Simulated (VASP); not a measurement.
# SbAs (P-1) in VASP: single point with PBEsol

Aim: the single point of SbAs with PBEsol.

All numbers are computed with VASP 6.6.1; they aren't measurements. Logs are shortened: lines on timing, memory, paths and dates and some standing lists are left out, and cuts for length are marked.

## 1. The cell of the first run

The typed cell holds 2 atoms: a = 4.360 Å, b = 4.270 Å, c = 4.256 Å, α = 55.81°, β = 56.22°, γ = 55.60°.

## 2. Single point, PBEsol (equal xy, yz and zx shear strains of +2 %)

INCAR

```
SYSTEM = SbAs
ALGO = Normal ; EDIFF = 1E-7
ENCUT = 520 ; GGA = PS
ISIF = 2 ; ISMEAR = -1
LASPH = .True. ; LCHARG = .False.
LREAL = .False. ; LWAVE = .False.
NBANDS = 12 ; NELM = 100
PREC = Accurate ; SIGMA = 0.05
```

KPOINTS

```
k-points
0
Gamma
  11 11 11
  0 0 0
```

POSCAR

```
SbAs
1.0
    2.0604927715      1.2183118850      3.6440780996
   -1.9650049495      1.1780569078      3.6038231224
    0.0128820781     -2.2879988929      3.5890887781
Sb As
1 1
Direct
    0.5000000000      0.5000000000      0.5000000000
    0.0000000000      0.0000000000      0.0000000000
```

Potentials or basis: VASP PAW PBE potentials, release 64 (Sb, As).

On the command line:

```sh
cat potpaw_PBE.64/Sb/POTCAR potpaw_PBE.64/As/POTCAR > POTCAR
mpirun -np 1 vasp_std > vasp.out
```

OUTCAR:

```text
SYSTEM = SbAs
   EDIFF = 1E-7
   ENCUT = 520
   GGA = PS
   ISIF = 2
   ISMEAR = -1
   LASPH = .True.
   LREAL = .False.
   NELM = 100
   PREC = Accurate

 ion  position               nearest neighbor table
   1  0.500  0.500  0.500-   2 2.92   2 2.92   2 2.94   2 2.94   2 2.97   2 2.97
   2  0.000  0.000  0.000-   1 2.92   1 2.92   1 2.94   1 2.94   1 2.97   1 2.97

  LATTYP: Found a triclinic cell.
 ALAT       =     3.9907138470
 B/A-ratio  =     1.0088170701
 C/A-ratio  =     1.0665679193
 COS(alpha) =     0.0060827428
 COS(beta)  =     0.4652628183
 COS(gamma) =     0.4868514561

  Lattice vectors:

 A1 = (   1.9778870276,  -3.4660558007,  -0.0147343443)
 A2 = (   4.0254977210,   0.0402549772,   0.0402549772)
 A3 = (   0.0128820781,  -2.2879988929,   3.5890887781)

Analysis of symmetry for initial positions (statically):
=====================================================================
 Subroutine PRICEL returns:
 Original cell was already a primitive cell.

 Routine SETGRP: Setting up the symmetry group for a
 triclinic supercell.

 Subroutine GETGRP returns: Found  2 space group operations
 (whereof  2 operations were pure point group operations)
 out of a pool of  2 trial point group operations.

The static configuration has the point symmetry S_2 .

Analysis of symmetry for dynamics (positions and initial velocities):
=====================================================================
 Subroutine PRICEL returns:
 Original cell was already a primitive cell.

 Routine SETGRP: Setting up the symmetry group for a
 triclinic supercell.

 Subroutine GETGRP returns: Found  2 space group operations
 (whereof  2 operations were pure point group operations)
 out of a pool of  2 trial point group operations.

The dynamic configuration has the point symmetry S_2 .

 Subroutine INISYM returns: Found  2 space group operations
 (whereof  2 operations are pure point group operations),
 and found     1 'primitive' translations

----------------------------------------------------------------------------------------

                                     Primitive cell

  volume of cell :      50.6790

  direct lattice vectors                    reciprocal lattice vectors
     2.060492771  1.218311885  3.644078100     0.246131563  0.140077865  0.088414451
    -1.965004949  1.178056908  3.603823122    -0.250799812  0.144997978  0.093334564
     0.012882078 -2.287998893  3.589088778     0.001926818 -0.287817273  0.095135450

  length of vectors
     4.359956365  4.270433658  4.256367364     0.296681091  0.304362120  0.303138993

  position of ions in fractional coordinates (direct lattice)
     0.500000000  0.500000000  0.500000000
     0.000000000  0.000000000  0.000000000

  ion indices of the primitive-cell ions
   primitive index   ion index
                 1           1
                 2           2

----------------------------------------------------------------------------------------

 KPOINTS: k-points

Automatic generation of k-mesh.
 Grid dimensions read from file:
 generate k-points for:   11   11   11

 Generating k-lattice:

  Cartesian coordinates                     Fractional coordinates (reciprocal lattice)
     0.022375597  0.012734351  0.008037677     0.090909091  0.000000000  0.000000000
    -0.022799983  0.013181634  0.008484960     0.000000000  0.090909091  0.000000000
     0.000175165 -0.026165207  0.008648677     0.000000000  0.000000000  0.090909091

  Length of vectors
     0.026971008  0.027669284  0.027558090

  Shift w.r.t. Gamma in fractional coordinates (k-lattice)
     0.000000000  0.000000000  0.000000000

 Subroutine IBZKPT returns following result:
 ===========================================

 Found    666 irreducible k-points:

 Following reciprocal coordinates:
            Coordinates               Weight
  0.000000  0.000000  0.000000      1.000000
  0.090909 -0.000000  0.000000      2.000000
  0.181818  0.000000  0.000000      2.000000
  0.272727  0.000000  0.000000      2.000000
  0.363636  0.000000  0.000000      2.000000
  0.454545 -0.000000  0.000000      2.000000
[... 16 lines left out ...]
  0.454545  0.181818 -0.000000      2.000000
 -0.454545  0.181818  0.000000      2.000000
 [... further k-points ...]
   k-points           NKPTS =    666   k-points in BZ     NKDIM =    666   number of bands    NBANDS=     12
   number of dos      NEDOS =    301   number of ions     NIONS =      2
   total plane-waves  NPLWV =  32768
   dimension x,y,z NGX =    32 NGY =   32 NGZ =   32
   dimension x,y,z NGXF=    64 NGYF=   64 NGZF=   64
   ions per type =               1   1
   NGX,Y,Z   is equivalent  to a cutoff of  12.20, 12.46, 12.50 a.u.
   NGXF,Y,Z  is equivalent  to a cutoff of  24.40, 24.91, 25.00 a.u.
 SYSTEM =  SbAs
   PREC   = accura    normal or accurate (medium, high low for compatibility)
   ISTART =      0    job   : 0-new  1-cont  2-samecut
   ICHARG =      2    charge: 1-file 2-atom 10-const
   ISPIN  =      1    spin polarized calculation?
   LNONCOLLINEAR =      F non collinear calculations
   LSORBIT =      F    spin-orbit coupling
   LASPH  =      T    aspherical Exc in radial PAW
   ENCUT  =  520.0 eV  38.22 Ry    6.18 a.u.   8.11  7.94  7.91*2*pi/ulx,y,z
   NELM   =    100;   NELMIN=  2; NELMDL= -5     # of ELM steps
   EDIFF  = 0.1E-06   stopping-criterion for ELM
   LREAL  =      F    real-space projection
   EDIFFG = 0.1E-05   stopping-criterion for IOM
   NSW    =      0    number of steps for IOM
   IBRION =     -1    ionic relax: 0-MD 1-quasi-New 2-CG
   NFREE  =      0    steps in history (QN), initial steepest desc. (CG)
   ISIF   =      2    stress and relaxation
   ISYM   =      2    0-nonsym 1-usesym 2-fastsym
   POTIM  = 0.5000    time-step for ionic-motion
   TEBEG  =    0.0;   TEEND  =   0.0 temperature during run
   PSTRESS=    0.0 pullay stress
   NELECT =      10.0000    total number of electrons
   NUPDOWN=      -1.0000    fix difference up-down
   EMIN   =  10.00;   EMAX   =-10.00  energy-range for DOS
   EFERMI =   0.00;   METHOD = LEGACY
   ISMEAR =    -1;   SIGMA  =   0.05  broadening in eV -4-tet -1-fermi 0-gaus
   EFERMI_NEDOS =   21; number of points for ismear=-14 and -15
   IALGO  =     38    algorithm
   IMIX   =      4    mixing-type and parameters
     AMIX     =   0.40;   BMIX     =  1.00
     AMIX_MAG =   1.60;   BMIX_MAG =  1.00
  volume/ion in A,a.u.               =      25.34       171.00
  Fermi-wavevector in a.u.,A,eV,Ry     =   0.953086  1.801072 12.359172  0.908374
  Thomas-Fermi vector in A             =   2.081709
   LORBIT       =      0    0 simple, 1 ext, 2 COOP (PROOUT), +10 PAW based schemes
   GGA     = PS    functional components
   LHFCALC =     F    Hartree Fock is set to
   AEXX    =    0.0000 exact exchange contribution
   IVDW    =     0    specifies the selected vdW correction
   LEPSILON=     F    determine dielectric tensor
   LRPA    =     F    only Hartree local field effects (RPA)
 non-spin polarized calculation
  energy-cutoff  :      520.00
  volume of cell :       50.68
 maximum number of plane-waves:      1388
   NGX = 17   NGY = 15   NGZ = 15

 number of electron      10.0000000 magnetization

 Free energy of the ion-electron system (eV)
  ---------------------------------------------------
  ext. energy  EPLUGINS =         0.00000000
  ---------------------------------------------------
  free energy    TOTEN  =        -9.54641025 eV

  energy without entropy =       -9.53870626  energy(sigma->0) =       -9.54255826

 E-fermi :   6.2221     XC(G=0): -10.0065

 val. band max:        6.2150144024   @ k =   0.1818  -0.1818   0.4545
 cond. band min:       6.2237262765   @ k =  -0.1818   0.1818   0.0000
 fundamental gap:      0.0087118741
 Fermi energy:         6.2221449709

 k-point     1 :       0.0000    0.0000    0.0000
  band No.  band energies     occupation
      1      -7.1222      2.00000
      2       1.0743      2.00000
      3       3.7992      2.00000
      4       4.7778      2.00000
      5       5.1965      2.00000
      6       9.5850      0.00000
      7       9.9683      0.00000
      8      10.2837      0.00000
      9      10.9149      0.00000
     10      11.9766      0.00000
     11      12.2462      0.00000
     12      13.8708      0.00000

 k-point     2 :       0.0909   -0.0000    0.0000
  band No.  band energies     occupation
      1      -7.0255      2.00000
      2       0.6936      2.00000
      3       3.8906      2.00000
      4       4.8796      2.00000
      5       5.1908      2.00000
      6       9.2056      0.00000
      7       9.5429      0.00000
      8       9.7807      0.00000
      9      11.2088      0.00000
     10      11.7945      0.00000
     11      12.4567      0.00000
     12      14.4263      0.00000

 k-point     3 :       0.1818    0.0000    0.0000
  band No.  band energies     occupation
      1      -6.7373      2.00000
      2      -0.2139      2.00000
      3       4.0526      2.00000
      4       5.1227      2.00000
      5       5.2080      2.00000
      6       8.4126      0.00000
      7       8.5791      0.00000
      8       8.9169      0.00000
      9      11.6799      0.00000
     10      11.9795      0.00000
     11      13.0792      0.00000
     12      15.7150      0.00000

 k-point     4 :       0.2727    0.0000    0.0000
  band No.  band energies     occupation
      1      -6.2653      2.00000
      2      -1.3312      2.00000
      3       4.2546      2.00000
      4       5.2234      2.00000
      5       5.4577      2.00000
      6       7.5339      0.00000
      7       7.5859      0.00000
      8       8.0940      0.00000
      9      11.9709      0.00000
     10      13.1162      0.00000
     11      14.0545      0.00000
     12      17.2845      0.00000

 k-point     5 :       0.3636    0.0000    0.0000
  band No.  band energies     occupation
      1      -5.6311      2.00000
      2      -2.4654      2.00000
      3       4.5527      2.00000
      4       5.3538      2.00000
      5       5.7185      1.99992
      6       6.6401      0.00047
      7       6.8697      0.00000
      8       7.3988      0.00000
      9      12.7023      0.00000
     10      14.5123      0.00000
     11      15.3286      0.00000
     12      16.8410      0.00000
[... 228 lines left out ...]
      1      -6.3155      2.00000
      2      -0.7409      2.00000
      3       3.2342      2.00000
      4       3.9901      2.00000
      5       4.7706      2.00000
      6       7.9092      0.00000
      7       9.9492      0.00000
      8      10.3255      0.00000
      9      10.4342      0.00000
     10      13.8986      0.00000
     11      14.7595      0.00000
     12      15.2206      0.00000

 k-point    22 :       0.3636    0.1818    0.0000
  band No.  band energies     occupation
      1      -5.8255      2.00000
      2      -1.6014      2.00000
      3       3.1823      2.00000
      4       3.7643      2.00000
      5       4.1465      2.00000
      6       8.5536      0.00000
      7       9.3322      0.00000
      8       9.8260      0.00000
      9      10.9642      0.00000
     10      14.5003      0.00000
     11      15.9348      0.00000
     12      16.5317      0.00000

 k-point    23 :       0.4545    0.1818   -0.0000
  band No.  band energies     occupation
      1      -5.2015      2.00000
      2      -2.5482      2.00000
      3       3.1537      2.00000
      4       3.4072      2.00000
      5       4.1893      2.00000
      6       8.2799      0.00000
      7       8.9569      0.00000
      8       9.5571      0.00000
      9      12.1079      0.00000
     10      15.3194      0.00000
     11      15.5095      0.00000
     12      17.4302      0.00000

 k-point    24 :      -0.4545    0.1818    0.0000
  band No.  band energies     occupation
      1      -4.6200      2.00000
      2      -3.3018      2.00000
      3       2.7786      2.00000
      4       3.7777      2.00000
      5       4.4535      2.00000
      6       7.5472      0.00000
      7       8.2997      0.00000
      8       9.9676      0.00000
      9      13.5806      0.00000
     10      14.1654      0.00000
     11      16.1343      0.00000
     12      16.4918      0.00000

 [... further k-points ...]

------------------------ aborting loop because EDIFF is reached ----------------------------------------

  FORCE on cell =-STRESS in cart. coord.  units (eV):
  Direction    XX          YY          ZZ          XY          YZ          ZX
  --------------------------------------------------------------------------------------
  -------------------------------------------------------------------------------------
  Total       -0.7318212     -0.9574262     -2.0577013     -0.0696805     -0.2911499     -0.1739196
  in kB      -23.1359733    -30.2683065    -65.0526719     -2.2028952     -9.2044853     -5.4983371
  external PRESSURE =     -39.4856506 kB  Pullay stress =       0.0000000 kB

 VOLUME and BASIS-vectors are now :
 -----------------------------------------------------------------------------
  energy-cutoff  :      520.00
  volume of cell :       50.68
      direct lattice vectors                 reciprocal lattice vectors
     2.060492771  1.218311885  3.644078100     0.246131563  0.140077865  0.088414451
    -1.965004949  1.178056908  3.603823122    -0.250799812  0.144997978  0.093334564
     0.012882078 -2.287998893  3.589088778     0.001926818 -0.287817273  0.095135450

 POSITION                                       TOTAL-FORCE (eV/Angst)
 -----------------------------------------------------------------------------------
      0.05418      0.05418      5.41850        -0.000000      0.000000      0.000000
      0.00000      0.00000      0.00000         0.000000     -0.000000     -0.000000
 -----------------------------------------------------------------------------------
    total drift:                               -0.000000     -0.000000     -0.000000

  FREE ENERGIE OF THE ION-ELECTRON SYSTEM (eV)
  ---------------------------------------------------
  free  energy   TOTEN  =        -9.5464102542 eV

  energy  without entropy=       -9.5387062587  energy(sigma->0) =       -9.54255826
```

Run time: 1.7 min. Hardware: 1 thread of Intel Xeon Platinum 8559C (Emerald Rapids), shared host; peak memory 0.54 GiB.

Results:

```yaml
Free_energy: -9.5464 eV
Pressure: -3.9 GPa
Band_gap_on_the_k_mesh: zero (bands 5 and 6 overlap by 1.19 eV)
```

Stress tensor (GPa, compression positive):
```
-2.31 -0.22 -0.55
-0.22 -3.03 -0.92
-0.55 -0.92 -6.51
```

Caveat: the cell differs from its parent crystal (equal xy, yz and zx shear strains of +2 %); the cell stands under tension; the PAW data sets were made with another functional, which shifts forces and pressure a little; spin-orbit coupling is left out, which moves the levels of the heavy elements.
